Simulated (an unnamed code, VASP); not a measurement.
## Cross-check of PbC2 between VASP and the unnamed code

Wanted: the spread between two codes on one cell, functional and k mesh. The cell is invented: As first built, before any earlier steps moved the atoms (in the runner's words): it takes the CaC2 structure with some of its atoms replaced by other elements, volume scaled by an estimate. It may not be a known or stable phase. The cell is taken from a series of VASP runs on this material, whose earlier steps may have relaxed, scaled or displaced it; both programs get it as it stands.

Main program and level: unnamed code; plane waves, with VASP 6.6.1 beside it; band structure at PBE-EpsX with an exact-exchange share of 0.14.

**1. The starting structure**

Symmetry: I4/mmm, No. 139, tetragonal system. The conventional cell has a = 4.128 Å, b = 4.128 Å, c = 6.755 Å, α = 90.00°, β = 90.00°, γ = 90.00°. Nearest to Pb lie 2 C at 2.74 Å. Nearest to C lie 1 C at 1.27 Å and 1 Pb at 2.74 Å. As first built, before any earlier steps moved the atoms (in the runner's words): sites of the CaC2 structure (space group 139) filled with other elements, volume scaled by an estimate. Farther neighbours are not listed.

Structure file:

```cif
data_structure
_symmetry_space_group_name_H-M 'I4/mmm'
_symmetry_Int_Tables_number 139
_cell_length_a 4.1284
_cell_length_b 4.1284
_cell_length_c 6.7546
_cell_angle_alpha 90.000
_cell_angle_beta 90.000
_cell_angle_gamma 90.000
_cell_volume 115.12
loop_
_atom_site_label
_atom_site_type_symbol
_atom_site_symmetry_multiplicity
_atom_site_Wyckoff_symbol
_atom_site_fract_x
_atom_site_fract_y
_atom_site_fract_z
_atom_site_occupancy
Pb1 Pb 2 a 0.00000 0.00000 0.00000 1
C1 C 4 e 0.50000 0.50000 0.09404 1
```

**2. The unnamed code: band structure, PBE-EpsX with an exact-exchange share of 0.14**

The unnamed code runs on its default PAW (the set named soft_2) files.

The same path points are solved in both programs, so levels can be compared one by one.

Contents of input.yaml:

```yaml
crystal:
  lattice:
    - [-2.0641848795, 2.0641848795, 3.3773085415]
    - [2.0641848795, -2.0641848795, 3.3773085415]
    - [2.0641848795, 2.0641848795, -3.3773085415]
  atoms:
    - { symbol: Pb, position: [0.0, 0.0, 0.0] }
    - { symbol: C, position: [0.5940435273, 0.5940435273, 0.0] }
    - { symbol: C, position: [0.4059564727, 0.4059564727, 0.0] }
hamiltonian:
  xc: { exchange: pbe, correlation: pbe, exx: { coeff: 0.14 } }
  pseudopotentials: { kind: paw }
kpoints:
  mp_grid: { grid: [5, 5, 5] }
  band_path:
    path:
      - [0.0, 0.0, 0.0]
      - [0.0, 0.0, 0.5]
      - [-0.18678, 0.18678, 0.5]
      - [-0.34339, 0.34339, 0.34339]
      - [-0.13736, 0.13736, 0.13736]
      - [0.0, 0.0, 0.0]
      - [0.5, 0.5, -0.5]
      - [0.34339, 0.65661, -0.34339]
      - [0.0, 0.5, 0.0]
      - [0.25, 0.25, 0.25]
      - [0.5, 0.5, -0.18678]
      - [0.5, 0.5, -0.5]
      - [0.25, 0.25, 0.25]
    npoints: 1
scf:
  occupations: { method: gaussian, width: 0.02 }
  n_extra_bands: 7
output:
  forces: true
  stress: true
  eigenvalues: true
```

On the command line:

```console
dft run input.yaml --threads 4 --pin off --max-ram 9216MiB --backend cpu --events-out ev --progress --plain --runs-dir out
```

Numbers of over 12 decimals in the logs are rounded to 6 here.

The program printed:

```text
Warning: output.stress: scf.convergence.dr2_threshold = 1e-7 eV (the SCF's general default) is looser than the 3e-10 eV advised for a printed stress (1e-10 eV for each atom of the cell: 3). What an SCF threshold leaves in a stress goes as its square root, and in the free energy as the threshold itself, and one threshold admits the most on a small cell: [figures from the program's tests cut] Set scf.convergence.dr2_threshold to 3e-10 eV or tighter. The threshold is an SCF's pass mark: one that does not reach it within its budget of iterations ends unconverged, or closes short of it on a stop that the run arms, and scf.convergence.dr2_threshold's page says what that costs each kind of run
Warning: output.stress: scf.exx.energy_threshold = 1e-6 eV is looser than the 3e-8 eV advised for a stress under a hybrid functional (1e-8 eV for each atom of the cell: 3). Every SCF of the exchange loop can meet its threshold on dr2 while the loop round them stops early: no threshold on dr2 bounds what that leaves in the stress. Set scf.exx.energy_threshold to 3e-8 eV or tighter. The threshold is the loop's pass mark: a loop that does not reach it within its budget of cycles ends unconverged, and scf.exx.energy_threshold's page has the law
scf.n_extra_bands = 7 over 11 filled bands (N_el = 22.0): the run solves 18 bands
Engine: dft, x86_64-unknown-linux-gnu
Pseudopotentials: kind: paw
Pseudopotential: Pb, paw, valence charge 14, recommended cutoff 420 eV (normal), Pb.paw
Pseudopotential: C, paw, valence charge 4, recommended cutoff 420 eV (normal), C.paw
Functional definition: unnamed
  parameter a_1 = 0.14
  exchange = (1 - a_1)*pbe_x + a_1*exact_x
  correlation = pbe_c
Crystal: 3 atoms, lattice volume = 57.561 Å³
Basis set: ecut = 420 eV, 1159 PW (Γ), exchange–correlation on 60×60×60 points (8 copies of the dense FFT grid, shifted against one another)
Bands: 18, of which v1, the nominal top of the filled ones, is band 11 counted from 1 (10 counted from 0)
Symmetry: 16 space group operations
Space group: I4/mmm (ITA 139), of the structure as read, at distance tolerance 3.9e-5 Å
k-points: 18 of 125
Non-local potential: Pb, projectors of the file, l = 0: 2, l = 1: 2, l = 2: 2, l = 3: 2
Non-local potential: C, projectors of the file, l = 0: 2, l = 1: 2, l = 2: 1
PAW form: soft (Blöchl's): semilocal exchange-correlation on the pseudo side does not see the compensation charge
PAW frozen core: Pb, regenerated for the run's functional, and the local potential with it (the file was generated under x = pbe(κ = 0.804, μ = 0.219515), c = pbe(β = 0.066725))
PAW frozen core: C, regenerated for the run's functional, and the local potential with it (the file was generated under x = pbe(κ = 0.804, μ = 0.219515), c = pbe(β = 0.066725))
PAW one-centre angular grid: Pb, 590 points (default); XC on 64 Gauss nodes
PAW one-centre angular grid: C, 110 points (default); XC on 64 Gauss nodes
Initial density: superposition of atomic densities (neutral atoms: chi_scale 0, normalization atom), corrected by the library's trained network
Initial wavefunctions: pseudopotential atomic-orbital guess
Functional: x = pbe(κ = 0.804, μ = 0.219515), c = pbe(β = 0.066725), warm-up for x = 0.86 pbe(κ = 0.804, μ = 0.219515) + 0.14 exact, c = pbe(β = 0.066725)
SCF iter   1: F=—  HF=-12404.649941 eV  |F-HF|=—  |Δ(HF+E_count)|=         —  Δρ=3.71e-3  dr2=4.44e-3  ethr=1.77e-3  ⟨swp⟩=11.6  Hψ=1557  notcnv=0
preconditioner: auto → none  [insulator: Δε(μ)=2.169 eV  Ē_g=16.595 eV  σ=0.020 eV  W_gap=1.00  n_scr=14 (ndim 8)  ℏωp=23.0 eV  f_vac=0.007  D(μ)=0.00/eV (n_scr^D=0)]
SCF iter   2: F=—  HF=-12404.651322 eV  |F-HF|=—  |Δ(HF+E_count)|=   1.38e-3  Δρ=1.48e-3  dr2=5.18e-4  ethr=2.02e-5  ⟨swp⟩=4.4  Hψ=849  notcnv=0  defer=15
iter 3 solved again at ethr=3.74e-8 eV; its pass at ethr=2.35e-6 eV (dr2=8.24e-6 eV) is discarded
SCF iter   3: F=-12404.652175 eV  HF=-12404.652137 eV  |F-HF|=3.78e-5  |Δ(HF+E_count)|=   8.16e-4  Δρ=1.99e-4  dr2=8.42e-6  ethr=3.74e-8  ⟨swp⟩=3.7  Hψ=1367  notcnv=0  defer=1
SCF 1 stopped early in 3 iterations: F = -12404.652175 eV  dr2 = 8.42e-6
  greatest PAW one-centre occupation: 0.983 electrons in one spin orbital (limit 2), on the Pb atom at site 0 (counted from 0), in its partial waves of l = 2
Initial density: handed on by an earlier stage of this run
Initial wavefunctions: those handed on with the density
Functional: x = 0.86 pbe(κ = 0.804, μ = 0.219515) + 0.14 exact, c = pbe(β = 0.066725)
Frozen-core exchange: fock
SCF iter   1: F=—  HF=-12404.901435 eV  |F-HF|=—  |Δ(HF+E_count)|=         —  Δρ=3.64e-3  dr2=4.46e-3  ethr=3.83e-7  ⟨swp⟩=8.2  Hψ=1664  notcnv=0
preconditioner: auto → none  [insulator: Δε(μ)=2.988 eV  Ē_g=18.196 eV  σ=0.020 eV  W_gap=1.00  n_scr=14 (ndim 8)  ℏωp=23.0 eV  f_vac=0.009  D(μ)=0.00/eV (n_scr^D=0)]
SCF iter   2: F=—  HF=-12404.900178 eV  |F-HF|=—  |Δ(HF+E_count)|=   1.26e-3  Δρ=1.40e-3  dr2=7.47e-4  ethr=3.83e-7  ⟨swp⟩=4.0  Hψ=910  notcnv=0
SCF iter   3: F=—  HF=-12404.901846 eV  |F-HF|=—  |Δ(HF+E_count)|=   1.67e-3  Δρ=4.92e-4  dr2=8.78e-5  ethr=3.83e-7  ⟨swp⟩=4.1  Hψ=799  notcnv=0
SCF iter   4: F=—  HF=-12404.901826 eV  |F-HF|=—  |Δ(HF+E_count)|=   2.09e-5  Δρ=8.37e-5  dr2=4.62e-6  ethr=3.65e-7  ⟨swp⟩=2.2  Hψ=533  notcnv=0  defer=2
SCF iter   5: F=—  HF=-12404.901838 eV  |F-HF|=—  |Δ(HF+E_count)|=   1.29e-5  Δρ=5.49e-5  dr2=1.37e-6  ethr=1.40e-8  ⟨swp⟩=4.1  Hψ=767  notcnv=0
SCF iter   6: F=-12404.901838 eV  HF=-12404.901838 eV  |F-HF|=2.19e-8  |Δ(HF+E_count)|=   1.90e-7  Δρ=7.59e-6  dr2=1.03e-7  ethr=5.82e-9  ⟨swp⟩=3.1  Hψ=617  notcnv=0
SCF 2 stopped early in 6 iterations: F = -12404.901838 eV  dr2 = 1.03e-7
  Residual-converged pass: ⟨swp⟩=4.0  Hψ=759  notcnv=0  max |occ|·‖R‖ = 6.6e-6 eV (tolerance 6.7e-6 eV)  dr2=1.04e-7  dr2_onsite=2.96e-9  max |Δocc| = 0.0e0
hybrid outer 1: dexx = +1.887e-3 eV, tail = 1.69e-6 eV
Frozen-core exchange: fock
SCF iter   1: F=—  HF=-12404.901839 eV  |F-HF|=—  |Δ(HF+E_count)|=         —  Δρ=1.43e-5  dr2=1.04e-7  ethr=3.84e-8  ⟨swp⟩=5.6  Hψ=932  notcnv=0
preconditioner: auto → none  [insulator: Δε(μ)=2.996 eV  Ē_g=18.183 eV  σ=0.020 eV  W_gap=1.00  n_scr=14 (ndim 8)  ℏωp=23.0 eV  f_vac=0.010  D(μ)=0.00/eV (n_scr^D=0)]
SCF iter   2: F=—  HF=-12404.901839 eV  |F-HF|=—  |Δ(HF+E_count)|=   1.45e-8  Δρ=4.64e-6  dr2=6.27e-9  ethr=3.36e-10  ⟨swp⟩=3.2  Hψ=689  notcnv=0
SCF iter   3: F=-12404.901839 eV  HF=-12404.901839 eV  |F-HF|=3.46e-10  |Δ(HF+E_count)|=   1.24e-8  Δρ=1.56e-6  dr2=1.05e-9  ethr=2.01e-11  ⟨swp⟩=4.2  Hψ=779  notcnv=0  defer=1
SCF 3 converged in 3 iterations: F = -12404.901839 eV  dr2 = 1.05e-9
  Residual-converged pass: ⟨swp⟩=3.3  Hψ=668  notcnv=0  max |occ|·‖R‖ = 5.4e-7 eV (tolerance 5.4e-7 eV)  dr2=1.05e-9  dr2_onsite=1.47e-10  max |Δocc| = 0.0e0
hybrid outer 2: dexx = +1.491e-8 eV, tail = 2.59e-9 eV, Δε = 8.67e-4 eV (about 3.80e-5 eV left of the loop's levels), ΔF = 4.77e-4 eV/Å (tail 1.52e-4)
NSCF: frozen V_eff on 13 k-points
hybrid SCF converged: 2 outer / 9 inner (+3 warm-up), last move |dexx| = 1.49e-8 eV, tail = 2.59e-9 eV
Stability not checked: this state was not tested for a lower state beside it, because the functional holds exact exchange (a hybrid, or Hartree-Fock), whose exchange loop this test does not read (fock_operator; see scf.lower_state_search)
Free energy (F): -12404.901839 eV
Frozen-core exchange: fock
Harris-Foulkes:  -12404.901839 eV  (|F-HF|=3.46e-10)
Internal energy: -12404.901839 eV  (E = F + TS)
E sigma→0 (E₀):  -12404.901839 eV
Fermi energy:    7.238786 eV
--- Per-component energies (eV) ---
  E_band       = -110.456814
  E_kinetic    = 454.714684
  E_local      = -1394.779072  (includes V_loc(G=0)·N_el)
  E_nonlocal   = 405.739672
  E_hartree    = 518.231643
  E_xc         = -273.943578
  E_vxc        = -216.113777  (∫ρ·V_xc dr)
  E_exx        = -31.930019  (= α·E_x^exact, valence–valence)
  E_paw        = -10608.657861  (= ΣΔE_a)
  E_vpaw       = -332.622190  (= ΣTr[D̂ρ^β])
  E_aug_tail   = 0.000055  (compensation charges beyond the density's cutoff)
  E_ewald      = -1474.466534
  E_core_change = 0.189172  (= ΣΔE_core)
  E_smearing   = -0.000000  (= −TS)
  E_closure    = -0.000000  (closes the sum)
  Σ components = -12404.901839   (vs F -12404.901839, Δ=-1.82e-12)
--- Forces (eV/Å), atoms counted from 1 ---
  atom   1  Pb     0.00000000     0.00000000     0.00000000
  atom   2  C      0.00000000     0.00000000    -0.60651273
  atom   3  C      0.00000000    -0.00000000     0.60651273
  max |Σ_I F_I| component: 1.11e-16 eV/Å
--- Stress (GPa, compression-positive) ---
       -0.383298       0.000000       0.000000
        0.000000      -0.383298      -0.000000
        0.000000      -0.000000      -2.624863
  P = ⅓ Tr σ = -1.1305 GPa (-11.305 kbar)
--- Band table (eV; the first three rows and the last of 18) ---
  k-point 0: bands = [... 7 lower, 1.7914, 3.3955, 3.3955, 5.7339, 10.6039, 10.7836, 10.7836, 12.3633, ... 3 higher]
  k-point 1: bands = [... 7 lower, 1.4426, 3.0288, 3.9886, 5.6704, 9.8448, 9.8684, 9.9642, 11.6573, ... 3 higher]
  k-point 2: bands = [... 7 lower, 0.8735, 1.8950, 2.4290, 5.2434, 9.0923, 11.0333, 11.2605, 11.6481, ... 3 higher]
  k-point 17: bands = [... 7 lower, -0.5329, 2.8269, 3.1745, 4.9258, 10.9578, 11.0049, 11.8727, 12.7390, ... 3 higher]
```

Elapsed: 32 s, on 4 threads of Intel Xeon Platinum 8375C at 2.90GHz (Ice Lake), shared host; peak memory 1.2 GiB; 1.9 min of CPU time.

In the SCF lines HF is the Harris–Foulkes energy and dr2 the Hartree energy of the density residual, in eV; the loop may stop once dr2 is under the threshold and the program's other checks hold. Hψ counts applications of the Hamiltonian.

(Continued in part 2 of 2.)

[Lines on the potential files, build, host, timing and source positions are cut from VASP's logs without a mark.]

[Logs are printed without paths, hosts, clocks, repeated set-up lines and the standing remarks that a program may print on its own settings, such as how far it seeks lower states.]

[Hosts, paths, dates, database ids (printed as entryN), source tags and the programs' standing remarks are cut or masked in the printed files.]
